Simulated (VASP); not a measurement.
# Pb8F15 (a cell with a defect) in VASP: electric field gradients with PBE

Aim: the electric field gradients of Pb8F15 (a cell with a defect) with PBE.

All numbers are computed with VASP 6.6.1; they aren't measurements. Logs are shortened: lines on timing, memory, paths and dates and some standing lists are left out, and cuts for length are marked.

**1. The cell of the first run**

The cell holds a defect, 23 atoms: a = 8.485 Å, b = 8.485 Å, c = 8.485 Å, α = 60.00°, β = 60.00°, γ = 60.00°.

**2. Electric field gradients, PBE, collinear spin**

INCAR reads:

```
PREC = Accurate
ENCUT = 520
EDIFF = 1E-8
ISMEAR = 0
SIGMA = 0.01
LREAL = Auto
LASPH = True
NELM = 150
ALGO = Normal
ISIF = 2
LWAVE = False
LCHARG = False
ISPIN = 2
MAGMOM = 0 0 0 0.04 0 0.04 0.04 0.04 0 0.01 0.01 0.01 0.01 0.01 0.01 0.01 0.01 0.01 0.01 0.01 0.01 0 0.03
LORBIT = 11
NUPDOWN = 1.0
GGA = PE
LEFG = True
NBANDS = 130
```

KPOINTS reads:

```
Automatic mesh
0
Gamma
  1 1 1
  0.25 0.25 0.25
```

POSCAR reads:

```
Pb8F15
1.0
    0.0000000000      5.9997098620      5.9997098620
    5.9997098620      0.0000000000      5.9997098620
    5.9997098620      5.9997098620      0.0000000000
Pb F
8 15
Direct
    0.0009548866      0.0001629683     -0.0010733966
    0.0007648816      0.0002093773      0.4985419040
    0.0008639779      0.4993831230     -0.0010033718
   -0.0013031815      0.5009635950      0.4993397350
    0.5003934601     -0.0000949065     -0.0009799293
    0.5014114939     -0.0023255040      0.4998275500
    0.5014760797      0.5000829572     -0.0030167962
    0.5015458328      0.5006886417      0.4994572320
    0.1255557165      0.1249216866      0.1237116475
    0.3737615166      0.3728643765      0.8758894868
    0.1264403092      0.1258593045      0.6228789393
    0.3737652119      0.8767925821      0.3719090235
    0.1264638575      0.6242082868      0.1246740921
    0.3739655029      0.8772861133      0.8752768337
    0.1262601663      0.6238299064      0.6230817866
    0.8773863965      0.3729650254      0.3719839977
    0.6250288394      0.1259946314      0.1242549598
    0.8774564109      0.3729376144      0.8761050533
    0.6250100517      0.1258115816      0.6227243572
    0.8775217189      0.8769114294      0.3716950126
    0.6247894345      0.6240110896      0.1249006366
    0.8755620891      0.8749717916      0.8734901804
    0.6258539648      0.6249394041      0.6237175350
```

Potentials or basis: VASP PAW PBE potentials, release 64 (Pb_d, F).

Started as:

```console
$ cat potpaw_PBE.64/Pb_d/POTCAR potpaw_PBE.64/F/POTCAR > POTCAR
$ mpirun -np 1 vasp_std > vasp.out
```

OUTCAR:

```text
PREC = Accurate
   ENCUT = 520
   EDIFF = 1E-8
   ISMEAR = 0
   LREAL = Auto
   LASPH = True
   NELM = 150
   ISIF = 2
   ISPIN = 2
   LORBIT = 11
   NUPDOWN = 1.0
   GGA = PE

 ion  position               nearest neighbor table
   1  0.001  0.000  0.999-  20 2.58  18 2.58  14 2.58   9 2.59  17 2.60  13 2.60  22 2.61  11 2.61

   2  0.001  0.000  0.499-  16 2.58  12 2.58  20 2.59   9 2.60  22 2.60  11 2.60  19 2.60  15 2.61

   3  0.001  0.499  0.999-  18 2.58  10 2.58  16 2.58   9 2.59  22 2.60  15 2.60  21 2.61  13 2.61
[... 8 lines left out ...]
  10  0.374  0.373  0.876-   3 2.58   5 2.58   7 2.61   8 2.61
  11  0.126  0.126  0.623-   6 2.60   4 2.60   2 2.60   1 2.61
  12  0.374  0.877  0.372-   5 2.58   2 2.58   8 2.61   6 2.61
  13  0.126  0.624  0.125-   4 2.60   7 2.60   1 2.60   3 2.61
  14  0.374  0.877  0.875-   5 2.58   1 2.58   6 2.60   7 2.61
  15  0.126  0.624  0.623-   4 2.59   8 2.60   3 2.60   2 2.61
  16  0.877  0.373  0.372-   2 2.58   3 2.58   8 2.60   4 2.61
  17  0.625  0.126  0.124-   7 2.59   6 2.60   1 2.60   5 2.60
  18  0.877  0.373  0.876-   3 2.58   1 2.58   7 2.60   4 2.61
  19  0.625  0.126  0.623-   6 2.60   8 2.60   2 2.60   5 2.61
  20  0.878  0.877  0.372-   1 2.58   2 2.59   4 2.60   6 2.61
  21  0.625  0.624  0.125-   8 2.59   7 2.60   5 2.60   3 2.61
  22  0.876  0.875  0.873-   2 2.60   5 2.60   3 2.60   1 2.61
  23  0.626  0.625  0.624-   6 2.58   8 2.58   4 2.58   7 2.59

  LATTYP: Found a face centered cubic cell.
 ALAT       =    11.9994197240

  Lattice vectors:

 A1 = (   0.0000000000,   5.9997098620,   5.9997098620)
 A2 = (   5.9997098620,   0.0000000000,   5.9997098620)
 A3 = (   5.9997098620,   5.9997098620,   0.0000000000)

Analysis of symmetry for initial positions (statically):
=====================================================================
 Subroutine PRICEL returns:
 Original cell was already a primitive cell.

 Routine SETGRP: Setting up the symmetry group for a
 face centered cubic supercell.

 Subroutine GETGRP returns: Found  1 space group operations
 (whereof  1 operations were pure point group operations)
 out of a pool of 48 trial point group operations.

The static configuration has the point symmetry C_1 .

Analysis of symmetry for dynamics (positions and initial velocities):
=====================================================================
 Subroutine PRICEL returns:
 Original cell was already a primitive cell.

 Routine SETGRP: Setting up the symmetry group for a
 face centered cubic supercell.

 Subroutine GETGRP returns: Found  1 space group operations
 (whereof  1 operations were pure point group operations)
 out of a pool of 48 trial point group operations.

The dynamic configuration has the point symmetry C_1 .

Analysis of structural, dynamic, and magnetic symmetry:
=====================================================================
 Subroutine PRICEL returns:
 Original cell was already a primitive cell.

 Routine SETGRP: Setting up the symmetry group for a
 face centered cubic supercell.

 Subroutine GETGRP returns: Found  1 space group operations
 (whereof  1 operations were pure point group operations)
 out of a pool of 48 trial point group operations.

The overall configuration has the point symmetry C_1 .

 Subroutine INISYM returns: Found  1 space group operations
 (whereof  1 operations are pure point group operations),
 and found     1 'primitive' translations

----------------------------------------------------------------------------------------

                                     Primitive cell

  volume of cell :     431.9373

  direct lattice vectors                    reciprocal lattice vectors
     0.000000000  5.999709862  5.999709862    -0.083337363  0.083337363  0.083337363
     5.999709862  0.000000000  5.999709862     0.083337363 -0.083337363  0.083337363
     5.999709862  5.999709862  0.000000000     0.083337363  0.083337363 -0.083337363

  length of vectors
     8.484871057  8.484871057  8.484871057     0.144344547  0.144344547  0.144344547

  position of ions in fractional coordinates (direct lattice)
     0.000954887  0.000162968  0.998926603
     0.000764882  0.000209377  0.498541904
     0.000863978  0.499383123  0.998996628
     0.998696819  0.500963595  0.499339735
     0.500393460  0.999905093  0.999020071
     0.501411494  0.997674496  0.499827550
[... 15 lines left out ...]
     0.875562089  0.874971792  0.873490180
     0.625853965  0.624939404  0.623717535

  ion indices of the primitive-cell ions
   primitive index   ion index
                 1           1
                 2           2
                 3           3
                 4           4
[... 98 lines left out ...]
   IVDW    =     0    specifies the selected vdW correction
   LEPSILON=     F    determine dielectric tensor
   LRPA    =     F    only Hartree local field effects (RPA)
 spin polarized calculation
 Gauss-broadening in eV      SIGMA  =   0.01
  energy-cutoff  :      520.00
  volume of cell :      431.94
 maximum number of plane-waves:     11621
 NGX is ok and might be reduce to    64
   NGX = 31   NGY = 31   NGZ = 31

 number of electron     217.0000101 magnetization       1.0000006

 Free energy of the ion-electron system (eV)
  ---------------------------------------------------
  ext. energy  EPLUGINS =         0.00000000
  ---------------------------------------------------
  free energy    TOTEN  =      -108.01331727 eV

  energy without entropy =     -108.01331727  energy(sigma->0) =     -108.01331727

 E-fermi :   1.4024     XC(G=0):  -9.1323

 val. band max:        4.4662477696   @ k =   0.0000   0.0000  -0.2500
 cond. band min:       4.9998598559   @ k =   0.2500   0.2500   0.2500
 fundamental gap:      0.5336120862
 Fermi energy:         4.5434333138

 spin component 1

 k-point     1 :       0.2500    0.2500    0.2500
  band No.  band energies     occupation
      1     -19.4976      1.00000
      2     -19.3635      1.00000
      3     -19.2524      1.00000
      4     -19.2191      1.00000
      5     -19.2189      1.00000
      6     -19.2136      1.00000
[... 481 lines left out ...]
    119       7.8995      0.00000
    120       8.2786      0.00000
 Fermi energy:         1.4023700801

 spin component 2

 k-point     1 :       0.2500    0.2500    0.2500
  band No.  band energies     occupation
      1     -19.4675      1.00000
      2     -19.3457      1.00000
      3     -19.2400      1.00000
      4     -19.2068      1.00000
      5     -19.2065      1.00000
      6     -19.2012      1.00000
[... 481 lines left out ...]
    119       8.0381      0.00000
    120       8.3322      0.00000
 [bands above 120 left out]

------------------------ aborting loop because EDIFF is reached ----------------------------------------

  FORCE on cell =-STRESS in cart. coord.  units (eV):
  Direction    XX          YY          ZZ          XY          YZ          ZX
  --------------------------------------------------------------------------------------
  -------------------------------------------------------------------------------------
  Total       -0.2001182     -0.1951283     -0.1985087     -0.0015327      0.0090710      0.0006380
  in kB       -0.7422947     -0.7237858     -0.7363246     -0.0056852      0.0336468      0.0023664
  external PRESSURE =      -0.7341351 kB  Pullay stress =       0.0000000 kB

 VOLUME and BASIS-vectors are now :
 -----------------------------------------------------------------------------
  energy-cutoff  :      520.00
  volume of cell :      431.94
      direct lattice vectors                 reciprocal lattice vectors
     0.000000000  5.999709862  5.999709862    -0.083337363  0.083337363  0.083337363
     5.999709862  0.000000000  5.999709862     0.083337363 -0.083337363  0.083337363
     5.999709862  5.999709862  0.000000000     0.083337363  0.083337363 -0.083337363

 POSITION                                       TOTAL-FORCE (eV/Angst)
 -----------------------------------------------------------------------------------
      5.99425      5.99900      0.00671         0.001074     -0.001368     -0.005009
      2.99236      2.99570      0.00585        -0.001286     -0.000428     -0.001710
      8.98984      5.99887      3.00134         0.000976     -0.002532      0.000867
      6.00153      8.98778      8.99753        -0.047952      0.048631      0.042655
     11.99297      8.99605      9.00136         0.007387      0.001711     -0.002563
      8.98458      6.00714      8.99408         0.047699     -0.050771      0.048136
[... 15 lines left out ...]
     10.49026     10.49381     10.50270         0.002707      0.004552      0.000072
      7.49158      7.49707      7.50440         0.002956     -0.000015     -0.002128
 -----------------------------------------------------------------------------------
    total drift:                                0.034910      0.011046     -0.019010

  FREE ENERGIE OF THE ION-ELECTRON SYSTEM (eV)
  ---------------------------------------------------
  free  energy   TOTEN  =      -108.0133172657 eV

  energy  without entropy=     -108.0133172657  energy(sigma->0) =     -108.01331727

 Electric field gradients (V/A^2)
---------------------------------------------------------------------
 ion       V_xx      V_yy      V_zz      V_xy      V_xz      V_yz
---------------------------------------------------------------------
   1      -0.067     0.079    -0.012   -10.028   -10.147    -9.758
   2       0.000     0.001    -0.001   -10.218    10.798    10.152
   3      -0.036     0.041    -0.005    10.023   -10.278    10.099
   4      -0.453     0.237     0.216   107.400   106.784  -107.503
   5       0.007    -0.044     0.037    10.282     9.752   -10.508
   6       0.331    -0.297    -0.034   107.014  -106.855   107.261
[... 15 lines left out ...]
  22      -0.041    -0.022     0.063    -0.071    -0.345    -0.143
  23      -0.069    -0.006     0.075    -0.114     0.140     0.076
---------------------------------------------------------------------

 Electric field gradients after diagonalization (V/A^2)
 (convention: |V_zz| > |V_xx| > |V_yy|)
----------------------------------------------------------------------
 ion       V_xx      V_yy      V_zz     asymmetry (V_yy - V_xx)/ V_zz
----------------------------------------------------------------------
   1      10.170     9.787   -19.957       0.019
   2      10.800     9.982   -20.781       0.039
   3      10.268     9.999   -20.267       0.013
   4     107.847   106.611  -214.458       0.006
   5      10.614     9.751   -20.366       0.042
   6     107.098   106.989  -214.087       0.001
[... 15 lines left out ...]
  22       0.371     0.026    -0.397       0.870
  23       0.161     0.075    -0.236       0.362
----------------------------------------------------------------------

           NMR quadrupolar parameters

 Cq : quadrupolar parameter    Cq=e*Q*V_zz/h
 eta: asymmetry parameters     (V_yy - V_xx)/ V_zz
 Q  : nuclear electric quadrupole moment in mb (millibarn)
----------------------------------------------------------------------
 ion       Cq(MHz)       eta       Q (mb)
----------------------------------------------------------------------
   1      -0.048       0.019       1.000
   2      -0.050       0.039       1.000
   3      -0.049       0.013       1.000
   4      -0.519       0.006       1.000
   5      -0.049       0.042       1.000
   6      -0.518       0.001       1.000
[... 15 lines left out ...]
  22      -0.001       0.870       1.000
  23      -0.001       0.362       1.000
----------------------------------------------------------------------

 total charge

# of ion       s       p       d       tot
------------------------------------------
    1        1.555   0.272   9.863  11.691
    2        1.555   0.272   9.863  11.691
    3        1.555   0.272   9.863  11.691
    4        1.532   0.315   9.855  11.702
    5        1.555   0.272   9.863  11.691
    6        1.532   0.315   9.855  11.702
[... 15 lines left out ...]
   22        1.741   4.320   0.000   6.061
   23        1.752   4.294   0.000   6.046
--------------------------------------------------
tot         38.471  67.119  78.875 184.465

 magnetization (x)

# of ion       s       p       d       tot
------------------------------------------
    1        0.000   0.004   0.000   0.004
    2        0.000   0.004   0.000   0.004
    3        0.000   0.004   0.000   0.004
    4        0.003   0.066   0.001   0.069
    5        0.000   0.004   0.000   0.004
    6        0.003   0.066   0.001   0.069
[... 15 lines left out ...]
   22        0.001   0.000   0.000   0.001
   23        0.012   0.002   0.000   0.014
--------------------------------------------------
tot          0.032   0.352   0.003   0.387
```

It took 19 min on 1 thread of Intel Xeon Platinum 8259CL at 2.50GHz (Skylake/Cascade Lake), shared host; peak memory 0.92 GiB.

What came out:

- Free energy: -108.0133 eV
- Pressure: -0.1 GPa
- Largest force: 0.085 eV/Å
- Net moment: 1.00 μB per cell
- Site moments: Pb +0.00, +0.07 (each value once); F +0.00, +0.01 (each value once) μB
- Largest electric field gradient by atom: Pb -20.0, -20.8, -20.3, -214.5, -20.4, -214.1, -215.6, -213.7; F +0.4, +0.8, -2.1, +0.9, -2.2, -1.1, -2.3, -0.9, +0.7, -0.4, -0.2 (each value once) V/Å²
- Valence electrons inside the program's atomic spheres: Pb 11.69, 11.70 (each value once); F 6.06, 6.05 (each value once)

Forces in eV/Å, atoms in the order of the input:
```
Pb   0.001 -0.001 -0.005
Pb  -0.001  0.000 -0.002
Pb   0.001 -0.003  0.001
Pb  -0.048  0.049  0.043
Pb   0.007  0.002 -0.003
Pb   0.048 -0.051  0.048
Pb   0.051  0.046 -0.043
Pb  -0.049 -0.050 -0.047
F    0.002  0.003  0.002
F   -0.002  0.000  0.029
F   -0.002  0.001 -0.016
F   -0.003  0.027  0.001
F    0.000 -0.019 -0.002
F   -0.027  0.001 -0.001
F    0.017  0.000  0.005
F    0.023  0.000  0.002
F   -0.019  0.002 -0.005
F   -0.003 -0.030  0.002
F    0.000  0.017 -0.001
F   -0.002  0.002 -0.026
F    0.000 -0.001  0.021
F    0.003  0.005  0.000
F    0.003  0.000 -0.002
```

Electric field gradients, principal values (V/Å²):
```
atom    least   middle  greatest (by size)
1 Pb    9.787   10.170             -19.957
2 Pb    9.982   10.800             -20.781
3 Pb    9.999   10.268             -20.267
4 Pb  106.611  107.847            -214.458
5 Pb    9.751   10.614             -20.366
6 Pb  106.989  107.098            -214.087
7 Pb  107.502  108.070            -215.572
8 Pb  106.690  107.047            -213.737
 9 F   -0.052   -0.326               0.378
10 F   -0.080   -0.744               0.824
11 F    0.590    1.524              -2.114
12 F   -0.090   -0.822               0.911
13 F    0.544    1.698              -2.242
14 F    0.243    0.862              -1.105
15 F    0.421    1.911              -2.331
16 F    0.052    0.891              -0.943
17 F    0.375    1.881              -2.256
18 F   -0.027   -0.866               0.893
19 F    0.554    1.792              -2.347
20 F   -0.188   -0.555               0.743
21 F    0.581    1.678              -2.258
22 F    0.026    0.371              -0.397
23 F    0.075    0.161              -0.236
```

Caveat: the k points lie up to 0.45 Å⁻¹ apart; without QUAD_EFG the Cq values of the log hold for a quadrupole moment of 1 mb, not for the nuclei; spin-orbit coupling is left out, which moves the levels of the heavy elements; the total moment is fixed, so each spin has its own Fermi level and the state may be an excited one.
